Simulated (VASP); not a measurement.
# Core-hole spectrum of Ta2O5, part 2 of 5

Wanted: the near-edge structure of Ta2O5. The cell has space group P2/m, a computed entry that need not be the common form of this compound. The start is a computed cell from the Materials Project.

VASP 6.6.1, plane waves and PAW; the level of theory is named at each step.

So far. Step 2 (Relaxation): At r2SCAN, with these data sets, the largest force is down to 0.0053 eV/Å.

## Step 3: Supercell without a hole

This step: LDA; plane waves and PAW (O, Ta_pv, O) (VASP 6.6.1).

System of this step: Ta2O5. The cell holds 56 atoms: 40 O and 16 Ta. Its edges and angles: a = 7.683 Å, b = 7.725 Å, c = 13.555 Å, α = 90.0°, β = 105.6°, γ = 90.0°. It derives from Ta2O5, repeated 2×2×2. Nearest the centre at fractional (0.331, 0.250, 0.399): O1 at 0.00 Å, Ta2 at 1.93 Å, Ta4 at 1.93 Å, O51 at 2.75 Å, O49 at 2.75 Å, O39 at 2.75 Å, O37 at 2.75 Å, O33 at 2.78 Å.

The cell without a hole gives, with ICORELEVEL = 1, the Kohn-Sham core levels of the initial state. It is a supercell, which puts a hole 7.7 Å from its nearest image.

Contents of INCAR:

```
SYSTEM = Ta2O5
PREC = Accurate
ENCUT = 400
EDIFF = 1E-05
NELM = 100
ISMEAR = 0
SIGMA = 0.05
LREAL = Auto
ALGO = Fast
GGA = CA
NBANDS = 248
LASPH = .TRUE.
LWAVE = .FALSE.
LCHARG = .FALSE.
NCORE = 8
ICORELEVEL = 1
```

Contents of POSCAR:

```
Ta2O5
1.0
    7.6828160278      0.0000000000      0.0000000000
    0.0000000000      7.7254315000      0.0000000000
   -3.6378842890      0.0000000000     13.0579188402
O Ta O
1 16 39
Direct
    0.3309113707      0.2500000000      0.3993194340
    0.3242191352      0.0000000000      0.3956512636
    0.3242191352      0.0000000000      0.8956512636
    0.3242191352      0.5000000000      0.3956512636
    0.3242191352      0.5000000000      0.8956512636
    0.8242191352      0.0000000000      0.3956512636
    0.8242191352      0.0000000000      0.8956512636
    0.8242191352      0.5000000000      0.3956512636
    0.8242191352      0.5000000000      0.8956512636
    0.1757808648      0.0000000000      0.1043487364
    0.1757808648      0.0000000000      0.6043487364
    0.1757808648      0.5000000000      0.1043487364
    0.1757808648      0.5000000000      0.6043487364
    0.6757808648      0.0000000000      0.1043487364
    0.6757808648      0.0000000000      0.6043487364
    0.6757808648      0.5000000000      0.1043487364
    0.6757808648      0.5000000000      0.6043487364
    0.3309113707      0.2500000000      0.8993194340
    0.3309113707      0.7500000000      0.3993194340
    0.3309113707      0.7500000000      0.8993194340
    0.8309113707      0.2500000000      0.3993194340
    0.8309113707      0.2500000000      0.8993194340
    0.8309113707      0.7500000000      0.3993194340
    0.8309113707      0.7500000000      0.8993194340
    0.1690886292      0.2500000000      0.1006805660
    0.1690886292      0.2500000000      0.6006805661
    0.1690886292      0.7500000000      0.1006805660
    0.1690886292      0.7500000000      0.6006805661
    0.6690886292      0.2500000000      0.1006805660
    0.6690886292      0.2500000000      0.6006805661
    0.6690886292      0.7500000000      0.1006805660
    0.6690886292      0.7500000000      0.6006805661
    0.0946197783      0.0000000000      0.4352215941
    0.0946197783      0.0000000000      0.9352215941
    0.0946197783      0.5000000000      0.4352215941
    0.0946197783      0.5000000000      0.9352215941
    0.5946197782      0.0000000000      0.4352215941
    0.5946197782      0.0000000000      0.9352215941
    0.5946197782      0.5000000000      0.4352215941
    0.5946197782      0.5000000000      0.9352215941
    0.4053802218      0.0000000000      0.0647784059
    0.4053802218      0.0000000000      0.5647784059
    0.4053802218      0.5000000000      0.0647784059
    0.4053802218      0.5000000000      0.5647784059
    0.9053802217      0.0000000000      0.0647784059
    0.9053802217      0.0000000000      0.5647784059
    0.9053802217      0.5000000000      0.0647784059
    0.9053802217      0.5000000000      0.5647784059
    0.2500000000      0.0000000000      0.2500000000
    0.2500000000      0.0000000000      0.7500000000
    0.2500000000      0.5000000000      0.2500000000
    0.2500000000      0.5000000000      0.7500000000
    0.7500000000      0.0000000000      0.2500000000
    0.7500000000      0.0000000000      0.7500000000
    0.7500000000      0.5000000000      0.2500000000
    0.7500000000      0.5000000000      0.7500000000
```

Contents of KPOINTS:

```
Automatic mesh
0
Gamma
2 2 2
0 0 0
```

PAW data sets: O, Ta_pv and O (PBE family, release 64).

Command:

```bash
> mpirun -np 8 vasp_std
```

Output:

```text
[banner, memory and clock lines left out]
running    8 mpi-ranks, on    1 nodes
 distrk:  each k-point on    8 cores,    1 groups
 distr:  one band on    8 cores,    1 groups

 POSCAR found type information on POSCAR O TaO
 POSCAR found :  3 types and      56 ions
 [... a notice as in an earlier step ...]

 [... a notice as in an earlier step ...]

 LDA part: xc-table for (Slater(with rela. corr.)+CA(PZ))
 , standard interpolation
 POSCAR, INCAR and KPOINTS ok, starting setup
 FFT: planning ... GRIDC
 FFT: planning ... GRID_SOFT
 FFT: planning ... GRID
 WAVECAR not read
 entering main loop
       N       E                     dE             d eps       ncg     rms          rms(c)
DAV:   1     0.357480254245E+04    0.35748E+04   -0.20355E+05  4008   0.137E+03
DAV:   2    -0.369293626206E+03   -0.39441E+04   -0.38021E+04  4648   0.426E+02
DAV:   3    -0.696719977934E+03   -0.32743E+03   -0.32523E+03  4416   0.126E+02
DAV:   4    -0.704479581212E+03   -0.77596E+01   -0.77262E+01  4696   0.199E+01
DAV:   5    -0.704701095133E+03   -0.22151E+00   -0.22099E+00  4608   0.301E+00    0.141E+02
RMM:   6    -0.592854345208E+03    0.11185E+03   -0.50348E+02  4582   0.394E+01    0.572E+01
RMM:   7    -0.596131054693E+03   -0.32767E+01   -0.87945E+01  5370   0.138E+01    0.240E+01
RMM:   8    -0.595367395172E+03    0.76366E+00   -0.18711E+01  4546   0.834E+00    0.615E+00
RMM:   9    -0.594577855020E+03    0.78954E+00   -0.41268E+00  4875   0.362E+00    0.106E+00
RMM:  10    -0.594662178478E+03   -0.84323E-01   -0.10824E+00  5393   0.152E+00    0.114E+00
RMM:  11    -0.594660081322E+03    0.20972E-02   -0.36089E-01  4798   0.114E+00    0.109E+00
RMM:  12    -0.594637167655E+03    0.22914E-01   -0.62455E-02  5015   0.475E-01    0.329E-01
RMM:  13    -0.594645915739E+03   -0.87481E-02   -0.10230E-01  5185   0.479E-01    0.611E-01
RMM:  14    -0.594639234895E+03    0.66808E-02   -0.14622E-02  4819   0.230E-01    0.290E-01
RMM:  15    -0.594638385178E+03    0.84972E-03   -0.14471E-02  4769   0.189E-01    0.497E-02
RMM:  16    -0.594638564001E+03   -0.17882E-03   -0.20809E-03  5414   0.650E-02    0.623E-02
RMM:  17    -0.594638557165E+03    0.68358E-05   -0.29721E-04  4914   0.217E-02    0.578E-02
RMM:  18    -0.594638507061E+03    0.50104E-04   -0.89231E-05  4428   0.152E-02    0.316E-02
RMM:  19    -0.594638493225E+03    0.13837E-04   -0.12668E-04  4309   0.169E-02    0.362E-03
RMM:  20    -0.594638494837E+03   -0.16127E-05   -0.20004E-05  2824   0.635E-03
   1 F= -.59463849E+03 E0= -.59463849E+03  d E =-.684913E-20
```

Wall time 8.8 min (8 MPI ranks of AMD EPYC 7R43, shared host); peak memory 1.5 GiB.

From OUTCAR (step 3):

```text
  LATTYP: Found a simple monoclinic cell.
 ALAT       =     7.6828160278
 B/A-ratio  =     1.0055468557
 C/A-ratio  =     1.7643530617
 COS(beta)  =    -0.2683755528

 Subroutine GETGRP returns: Found  2 space group operations
 (whereof  1 operations were pure point group operations)

The static configuration has the point symmetry C_1 .
 The point group associated with its full space group is C_1h.

 Found      8 irreducible k-points:

   k-points           NKPTS =      8   k-points in BZ     NKDIM =      8   number of bands    NBANDS=    248

   dimension x,y,z NGX =    50 NGY =   50 NGZ =   90
   dimension x,y,z NGXF=   100 NGYF=  100 NGZF=  180

   ENCUT  =  400.0 eV  29.40 Ry    5.42 a.u.  12.53 12.60 22.11*2*pi/ulx,y,z

   NELECT =     416.0000    total number of electrons

 the core state eigenenergies are
   1-  1s   -503.4866
   2-  1s -67337.3956  2s -11563.2323  2p -10130.4035  3s  -2644.6951  3p  -2218.7364
       3d  -1722.4878  4s   -534.6600  4p   -394.9673  4d   -216.3484  4f    -18.9433
       5s    -66.9769
   3-  1s -67337.3957  2s -11563.2324  2p -10130.4035  3s  -2644.6951  3p  -2218.7365
       3d  -1722.4879  4s   -534.6600  4p   -394.9673  4d   -216.3485  4f    -18.9433
       5s    -66.9769
   4-  1s -67337.3956  2s -11563.2323  2p -10130.4035  3s  -2644.6951  3p  -2218.7364
       3d  -1722.4878  4s   -534.6600  4p   -394.9673  4d   -216.3484  4f    -18.9433
       5s    -66.9769
   5-  1s -67337.3957  2s -11563.2324  2p -10130.4035  3s  -2644.6951  3p  -2218.7365
       3d  -1722.4879  4s   -534.6600  4p   -394.9673  4d   -216.3485  4f    -18.9433
       5s    -66.9769
   6-  1s -67337.3957  2s -11563.2323  2p -10130.4035  3s  -2644.6951  3p  -2218.7365
       3d  -1722.4879  4s   -534.6600  4p   -394.9673  4d   -216.3484  4f    -18.9433
       5s    -66.9769
   7-  1s -67337.3957  2s -11563.2323  2p -10130.4035  3s  -2644.6951  3p  -2218.7365
       3d  -1722.4879  4s   -534.6600  4p   -394.9673  4d   -216.3484  4f    -18.9433
       5s    -66.9769
   8-  1s -67337.3957  2s -11563.2323  2p -10130.4035  3s  -2644.6951  3p  -2218.7365
       3d  -1722.4879  4s   -534.6600  4p   -394.9673  4d   -216.3484  4f    -18.9433
       5s    -66.9769
   9-  1s -67337.3957  2s -11563.2323  2p -10130.4035  3s  -2644.6951  3p  -2218.7365
       3d  -1722.4879  4s   -534.6600  4p   -394.9673  4d   -216.3484  4f    -18.9433
       5s    -66.9769
  10-  1s -67337.3957  2s -11563.2324  2p -10130.4035  3s  -2644.6951  3p  -2218.7365
       3d  -1722.4879  4s   -534.6600  4p   -394.9673  4d   -216.3485  4f    -18.9433
       5s    -66.9769
  11-  1s -67337.3957  2s -11563.2323  2p -10130.4035  3s  -2644.6951  3p  -2218.7364
       3d  -1722.4879  4s   -534.6600  4p   -394.9673  4d   -216.3484  4f    -18.9433
       5s    -66.9769
  12-  1s -67337.3957  2s -11563.2324  2p -10130.4035  3s  -2644.6951  3p  -2218.7365
       3d  -1722.4879  4s   -534.6600  4p   -394.9673  4d   -216.3485  4f    -18.9433
       5s    -66.9769
  13-  1s -67337.3957  2s -11563.2323  2p -10130.4035  3s  -2644.6951  3p  -2218.7364
       3d  -1722.4879  4s   -534.6600  4p   -394.9673  4d   -216.3484  4f    -18.9433
       5s    -66.9769
  14-  1s -67337.3956  2s -11563.2323  2p -10130.4035  3s  -2644.6951  3p  -2218.7364
       3d  -1722.4878  4s   -534.6600  4p   -394.9673  4d   -216.3484  4f    -18.9433
[...]
55-  1s   -504.4156
  56-  1s   -504.4156

 E-fermi :   0.9859

 k-point     1 :       0.0000    0.0000    0.0000
  band No.  band energies     occupation
    ...
    204       0.3402      2.00000
    205       0.5459      2.00000
    206       0.5534      2.00000
    207       0.6405      2.00000
    208       0.6666      2.00000
    209       2.7403      0.00000
    210       2.7818      0.00000
    211       3.0412      0.00000
    212       3.0599      0.00000
    213       3.1763      0.00000
    ...

 k-point     2 :       0.5000    0.0000    0.0000
  band No.  band energies     occupation
    ...
    204       0.0711      2.00000
    205       0.3763      2.00000
    206       0.3763      2.00000
    207       0.4789      2.00000
    208       0.4789      2.00000
    209       2.8818      0.00000
    210       2.8818      0.00000
    211       3.1445      0.00000
    212       3.1445      0.00000
    213       3.6329      0.00000
    ...

  Total      -47.1533244    -44.8316503    -48.6372140      0.0000000      0.0000000     -0.7035327
  in kB      -97.4778080    -92.6783223   -100.5453818      0.0000000      0.0000000     -1.4543794
  external PRESSURE =     -96.9005040 kB  Pullay stress =       0.0000000 kB

  energy-cutoff  :      400.00
  volume of cell :      775.03
      direct lattice vectors                 reciprocal lattice vectors
     7.682816028  0.000000000  0.000000000     0.130160607  0.000000000  0.036262228
     0.000000000  7.725431500  0.000000000     0.000000000  0.129442608  0.000000000
    -3.637884289  0.000000000 13.057918840     0.000000000  0.000000000  0.076581882

 POSITION                                       TOTAL-FORCE (eV/Angst)
 -----------------------------------------------------------------------------------
      1.08965      1.93136      5.21428         0.033754      0.000000      0.056221
      1.05158      0.00000      5.16638        -0.056944      0.000020      0.132042
     -0.76736      0.00000     11.69534        -0.056932     -0.000031      0.132021
      1.05158      3.86272      5.16638        -0.056944     -0.000020      0.132042
     -0.76736      3.86272     11.69534        -0.056932      0.000031      0.132021
      4.89299      0.00000      5.16638        -0.056929      0.000042      0.132029
      3.07405      0.00000     11.69534        -0.056949     -0.000012      0.132013
      4.89299      3.86272      5.16638        -0.056929     -0.000042      0.132029
      3.07405      3.86272     11.69534        -0.056949      0.000012      0.132013
      0.97088      0.00000      1.36258         0.056947     -0.000021     -0.132024
     -0.84806      0.00000      7.89154         0.056928      0.000009     -0.132036
      0.97088      3.86272      1.36258         0.056947      0.000021     -0.132024
     -0.84806      3.86272      7.89154         0.056928     -0.000009     -0.132036
      4.81229      0.00000      1.36258         0.056929      0.000015     -0.132025
      2.99335      0.00000      7.89154         0.056946     -0.000002     -0.132009
      4.81229      3.86272      1.36258         0.056929     -0.000015     -0.132025
      2.99335      3.86272      7.89154         0.056946      0.000002     -0.132009
     -0.72929      1.93136     11.74324         0.033759      0.000000      0.056212
      1.08965      5.79407      5.21428         0.033759      0.000000      0.056217
     -0.72929      5.79407     11.74324         0.033758      0.000000      0.056215
      4.93106      1.93136      5.21428         0.033761      0.000000      0.056224
      3.11212      1.93136     11.74324         0.033759      0.000000      0.056215
      4.93106      5.79407      5.21428         0.033750      0.000000      0.056220
      3.11212      5.79407     11.74324         0.033750      0.000000      0.056208
      0.93281      1.93136      1.31468        -0.033746      0.000000     -0.056223
     -0.88613      1.93136      7.84364        -0.033747      0.000000     -0.056216
      0.93281      5.79407      1.31468        -0.033753      0.000000     -0.056219
     -0.88613      5.79407      7.84364        -0.033753      0.000000     -0.056210
      4.77422      1.93136      1.31468        -0.033748      0.000000     -0.056233
      2.95528      1.93136      7.84364        -0.033747      0.000000     -0.056212
      4.77422      5.79407      1.31468        -0.033754      0.000000     -0.056215
      2.95528      5.79407      7.84364        -0.033753      0.000000     -0.056210
     -0.85634      0.00000      5.68309         0.010374     -0.000006      0.084610
     -2.67528      0.00000     12.21205         0.010367     -0.000001      0.084586
     -0.85634      3.86272      5.68309         0.010374      0.000006      0.084610
     -2.67528      3.86272     12.21205         0.010367      0.000001      0.084586
      2.98507      0.00000      5.68309         0.010358      0.000004      0.084624
      1.16613      0.00000     12.21205         0.010375     -0.000010      0.084581
[...]
-----------------------------------------------------------------------------------
    total drift:                                0.000024      0.000000      0.000003

  FREE ENERGIE OF THE ION-ELECTRON SYSTEM (eV)
  ---------------------------------------------------
  free  energy   TOTEN  =      -594.6384948375 eV

  energy  without entropy=     -594.6384948375  energy(sigma->0) =     -594.63849484

[... 6 further parts left out ...]
```

These are scalar-relativistic Kohn-Sham levels of the ground state, with no core hole, so they are not binding energies. The PAW data sets were made with PBE, though LDA sets exist; this is a small mismatch.

This step gave:

- free energy (TOTEN): -594.6385 eV
- Fermi energy: 0.9859 eV
- pressure: -9.690 GPa

The two shallowest core shells, for the first atom of each element alone. Core levels, by row:

| atom | shell | level below the valence-band top (eV) |
| --- | --- | --- |
| O1 | 1s | 504.2 |
| Ta2 | 5s | 67.64 |
| Ta2 | 4f | 19.61 |

(Continued in part 3 of 5.)

[Lines on the potential files, build, host, timing and source positions are cut from VASP's logs without a mark.]

[Logs are printed without paths, hosts, clocks, repeated set-up lines and the standing remarks that a program may print on its own settings, such as how far it seeks lower states.]

[Hosts, paths, dates, database ids (printed as entryN), source tags and the programs' standing remarks are cut or masked in the printed files.]
